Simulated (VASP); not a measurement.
# Li3Mg (Pm-3m) in VASP: a series of runs, part 2 of 2

VASP 6.6.1. Earlier steps stand in the parts before.

### 4 Single point, r2SCAN

This run uses another cell than the first one, of 19.13 Å³/atom.

Input file POSCAR:

```
Li3Mg
1.0
    4.2452802486      0.0000000000      0.0000000000
    0.0000000000      4.2452802486      0.0000000000
    0.0000000000      0.0000000000      4.2452802486
Li Mg
3 1
Direct
    0.5000000000      0.5000000000      0.0000000000
    0.5000000000      0.0000000000      0.5000000000
    0.0000000000      0.5000000000      0.5000000000
    0.0000000000      0.0000000000      0.0000000000
```

Input file INCAR.step1:

```
  PREC = Accurate
  ENCUT = 520
  ISMEAR = 1
  SIGMA = 0.1
  LREAL = F
  LASPH = T
  NELM = 80
  NBANDS = 14
  GGA = PE
  ALGO = Normal
  EDIFF = 1E-4
  LWAVE = T
  LCHARG = F
```

Input file INCAR.step2:

```
  PREC = Accurate
  ENCUT = 520
  EDIFF = 1E-6
  ISMEAR = 1
  SIGMA = 0.1
  LREAL = F
  LASPH = T
  NELM = 80
  ALGO = Normal
  ISIF = 2
  LWAVE = F
  LCHARG = F
  METAGGA = R2SCAN
  LMIXTAU = T
  NBANDS = 14
  ISTART = 1
```

Input file KPOINTS:

```
Automatic mesh
0
Gamma
  6 6 6
```

Started as:

```console
cat potpaw_PBE.64/Li_sv/POTCAR potpaw_PBE.64/Mg/POTCAR > POTCAR
cp INCAR.step1 INCAR
mpirun -np 1 vasp_std > vasp.out
cp INCAR.step2 INCAR
mpirun -np 1 vasp_std > vasp.out
```

It took 60 s on 1 thread of Intel Xeon Platinum 8259CL at 2.50GHz (Skylake/Cascade Lake), shared host; peak memory 0.18 GiB.

The run converged. Its results:

```
Free energy            : -11.3748 eV
Band gap on the k mesh : zero (an odd number of electrons rules out a gap without spin polarisation)
```

Levels at points of the mesh, in eV from the Fermi level:
```tsv
k point	band 2	band 3	band 4	band 5	band 6	band 7	band 8	band 9
(0.00, 0.00, 0.00)	-47.74	-47.74	-5.15	1.29	1.29	1.29	4.11	4.20
(0.50, 0.00, 0.00)	-47.75	-47.74	-3.80	-2.68	3.42	3.42	3.45	3.45
(0.50, 0.50, 0.00)	-47.75	-47.75	-2.38	-1.19	-1.19	-0.83	5.32	5.32
(0.50, 0.50, 0.50)	-47.75	-47.75	-0.65	-0.65	-0.65	-0.08	0.42	2.75
```

Caveat: the cutoff is under 1.25 times the usual one of these potentials, so pressure, stress and relaxed cells hold a basis-set (Pulay) error; the PAW data sets were made with another functional, which shifts forces and pressure a little.

### 5 Single point, r2SCAN

This run uses another cell than the first one, of 19.92 Å³/atom.

Input file POSCAR:

```
Li3Mg
1.0
    4.3034420000      0.0000000000      0.0000000000
    0.0000000000      4.3034420000      0.0000000000
    0.0000000000      0.0000000000      4.3034420000
Li Mg
3 1
Direct
    0.5000000000      0.5000000000      0.0000000000
    0.5000000000      0.0000000000      0.5000000000
    0.0000000000      0.5000000000      0.5000000000
    0.0000000000      0.0000000000      0.0000000000
```

Input file INCAR.step1:

```
PREC     = Accurate       # precision mode
ENCUT    = 520            # plane-wave cutoff, eV
ISMEAR   = 1              # smearing method
SIGMA    = 0.1            # smearing width, eV
LREAL    = F              # projectors in reciprocal space
LASPH    = T              # aspherical terms in the spheres
NELM     = 60             # most SCF steps
NBANDS   = 14             # bands
GGA      = PE             # functional
ALGO     = Normal         # electronic algorithm
EDIFF    = 1E-4           # SCF threshold, eV
LWAVE    = T              # write WAVECAR
LCHARG   = F              # write CHGCAR
```

Input file INCAR.step2:

```
PREC     = Accurate       # precision mode
ENCUT    = 520            # plane-wave cutoff, eV
EDIFF    = 1E-7           # SCF threshold, eV
ISMEAR   = 1              # smearing method
SIGMA    = 0.1            # smearing width, eV
LREAL    = F              # projectors in reciprocal space
LASPH    = T              # aspherical terms in the spheres
NELM     = 60             # most SCF steps
ALGO     = Normal         # electronic algorithm
ISIF     = 2              # what is computed and relaxed
LWAVE    = F              # write WAVECAR
LCHARG   = F              # write CHGCAR
METAGGA  = R2SCAN         # meta-GGA
LMIXTAU  = T            
NBANDS   = 14             # bands
ISTART   = 1
```

Input file KPOINTS:

```
regular mesh
0
Gamma
  6 6 6
```

Started as:

```console
cat potpaw_PBE.64/Li_sv/POTCAR potpaw_PBE.64/Mg/POTCAR > POTCAR
cp INCAR.step1 INCAR
mpirun -np 1 vasp_std > vasp.out
cp INCAR.step2 INCAR
mpirun -np 1 vasp_std > vasp.out
```

Run time: 76 s. Hardware: 1 thread of Intel Xeon Platinum 8259CL at 2.50GHz (Skylake/Cascade Lake), shared host; peak memory 0.19 GiB.

The run converged. Its results:

```
Free energy            : -11.3973 eV
Band gap on the k mesh : zero (an odd number of electrons rules out a gap without spin polarisation)
```

Levels at points of the mesh, in eV from the Fermi level:
```
           k point  band 3  band 4  band 5  band 6  band 7  band 8
(0.00, 0.00, 0.00)  -47.82   -5.06    1.27    1.27    1.27    3.95
(0.50, 0.00, 0.00)  -47.82   -3.74   -2.62    3.32    3.32    3.39
(0.50, 0.50, 0.00)  -47.83   -2.35   -1.17   -1.17   -0.80    5.22
(0.50, 0.50, 0.50)  -47.83   -0.62   -0.62   -0.62   -0.04    0.31
```

Caveat: the cutoff is under 1.25 times the usual one of these potentials, so pressure, stress and relaxed cells hold a basis-set (Pulay) error; the PAW data sets were made with another functional, which shifts forces and pressure a little.

### 6 Single point, r2SCAN

This run uses another cell than the first one, of 20.72 Å³/atom.

Input file POSCAR:

```
Li3Mg
1.0
    4.3600727311      0.0000000000      0.0000000000
    0.0000000000      4.3600727311      0.0000000000
    0.0000000000      0.0000000000      4.3600727311
Li Mg
3 1
Direct
    0.5000000000      0.5000000000      0.0000000000
    0.5000000000      0.0000000000      0.5000000000
    0.0000000000      0.5000000000      0.5000000000
    0.0000000000      0.0000000000      0.0000000000
```

Input file INCAR.step1:

```
SYSTEM = Li3Mg
PREC = Accurate
ENCUT = 520
ISMEAR = 1
SIGMA = 0.1
LREAL = .FALSE.
LASPH = .TRUE.
NELM = 100
NBANDS = 14
GGA = PE
ALGO = Normal
EDIFF = 1E-4
LWAVE = .TRUE.
LCHARG = .FALSE.
```

Input file INCAR.step2:

```
SYSTEM = Li3Mg
PREC = Accurate
ENCUT = 520
EDIFF = 1E-6
ISMEAR = 1
SIGMA = 0.1
LREAL = .FALSE.
LASPH = .TRUE.
NELM = 100
ALGO = Normal
ISIF = 2
LWAVE = .FALSE.
LCHARG = .FALSE.
METAGGA = R2SCAN
LMIXTAU = .TRUE.
NBANDS = 14
ISTART = 1
```

Input file KPOINTS:

```
regular mesh
0
G
  6 6 6
  0 0 0
```

Potentials or basis: VASP PAW PBE potentials, release 64 (Li_sv, Mg).

Started as:

```console
cat potpaw_PBE.64/Li_sv/POTCAR potpaw_PBE.64/Mg/POTCAR > POTCAR
cp INCAR.step1 INCAR
mpirun -np 1 vasp_std > vasp.out
cp INCAR.step2 INCAR
mpirun -np 1 vasp_std > vasp.out
```

OUTCAR:

```text
SYSTEM = Li3Mg
   PREC = Accurate
   ENCUT = 520
   EDIFF = 1E-6
   ISMEAR = 1
   LREAL = .FALSE.
   LASPH = .TRUE.
   NELM = 100
   ISIF = 2
   METAGGA = R2SCAN
   ISTART = 1

 ion  position               nearest neighbor table
   1  0.500  0.500  0.000-   4 3.08   4 3.08   4 3.08   4 3.08
   2  0.500  0.000  0.500-   4 3.08   4 3.08   4 3.08   4 3.08
   3  0.000  0.500  0.500-   4 3.08   4 3.08   4 3.08   4 3.08
[... 535 lines left out ...]
  Direction    XX          YY          ZZ          XY          YZ          ZX
  --------------------------------------------------------------------------------------
  -------------------------------------------------------------------------------------
  Total       -0.1249479     -0.1249479     -0.1249479     -0.0000000     -0.0000000      0.0000000
  in kB       -2.4152285     -2.4152285     -2.4152285     -0.0000000     -0.0000000      0.0000000
  external PRESSURE =      -2.4152285 kB  Pullay stress =       0.0000000 kB

 VOLUME and BASIS-vectors are now :
 -----------------------------------------------------------------------------
  energy-cutoff  :      520.00
  volume of cell :       82.89
      direct lattice vectors                 reciprocal lattice vectors
     4.360072731  0.000000000  0.000000000     0.229353972  0.000000000  0.000000000
     0.000000000  4.360072731  0.000000000     0.000000000  0.229353972  0.000000000
     0.000000000  0.000000000  4.360072731     0.000000000  0.000000000  0.229353972

 POSITION                                       TOTAL-FORCE (eV/Angst)
 -----------------------------------------------------------------------------------
      2.18004      2.18004      0.00000         0.000000      0.000000      0.000000
      2.18004      0.00000      2.18004         0.000000      0.000000      0.000000
      0.00000      2.18004      2.18004         0.000000      0.000000      0.000000
      0.00000      0.00000      0.00000         0.000000      0.000000      0.000000
 -----------------------------------------------------------------------------------
    total drift:                                0.000000     -0.000000     -0.000000

  FREE ENERGIE OF THE ION-ELECTRON SYSTEM (eV)
  ---------------------------------------------------
  free  energy   TOTEN  =       -11.4048861379 eV

  energy  without entropy=      -11.4068694800  energy(sigma->0) =      -11.40554725
```

OSZICAR.step1:

```text
N       E                     dE             d eps       ncg     rms          rms(c)
DAV:   1     0.376625211478E+02    0.37663E+02   -0.50433E+03   560   0.690E+02
DAV:   2     0.255073560195E+01   -0.35112E+02   -0.34092E+02   644   0.168E+02
DAV:   3    -0.724683470564E+01   -0.97976E+01   -0.96792E+01  1102   0.413E+01
DAV:   4    -0.742462102202E+01   -0.17779E+00   -0.17773E+00   698   0.107E+01
DAV:   5    -0.743032165725E+01   -0.57006E-02   -0.57002E-02   916   0.146E+00    0.101E+00
DAV:   6    -0.737546819666E+01    0.54853E-01   -0.35806E-02   680   0.556E-01    0.611E-01
DAV:   7    -0.734923759846E+01    0.26231E-01   -0.47389E-02   704   0.554E-01    0.123E-01
DAV:   8    -0.734836478044E+01    0.87282E-03   -0.15255E-03   770   0.194E-01    0.173E-02
DAV:   9    -0.734835246552E+01    0.12315E-04   -0.43876E-05   580   0.390E-02
   1 F= -.73483525E+01 E0= -.73488009E+01  d E =0.134540E-02
```

Run time: 63 s. Hardware: 1 thread of Intel Xeon Platinum 8259CL at 2.50GHz (Skylake/Cascade Lake), shared host; peak memory 0.18 GiB.

What came out:

| Item | Value |
| --- | --- |
| Free energy | -11.4049 eV |
| Band gap on the k mesh | zero (an odd number of electrons rules out a gap without spin polarisation) |

Caveat: the cutoff is under 1.25 times the usual one of these potentials, so pressure, stress and relaxed cells hold a basis-set (Pulay) error; the PAW data sets were made with another functional, which shifts forces and pressure a little.

### 7 Summary

```tsv
cell	gap on the mesh (eV)
a = 4.124 Å, 4 atoms	none
a = 4.185 Å, 4 atoms	none
a = 4.245 Å, 4 atoms	none
a = 4.303 Å, 4 atoms	none
a = 4.360 Å, 4 atoms	none
```

Alike in all rows: task single point; level r2SCAN; potentials or basis VASP PAW PBE potentials, release 64 (Li_sv, Mg); no spin polarisation; k mesh 6 × 6 × 6; cutoff (eV) 520; smearing methfessel-paxton 0.1 eV.

Caveats: the cutoff is under 1.25 times the usual one of these potentials, so pressure, stress and relaxed cells hold a basis-set (Pulay) error; the PAW data sets were made with another functional, which shifts forces and pressure a little.

Absolute energies hang on the potentials; compare differences alone.
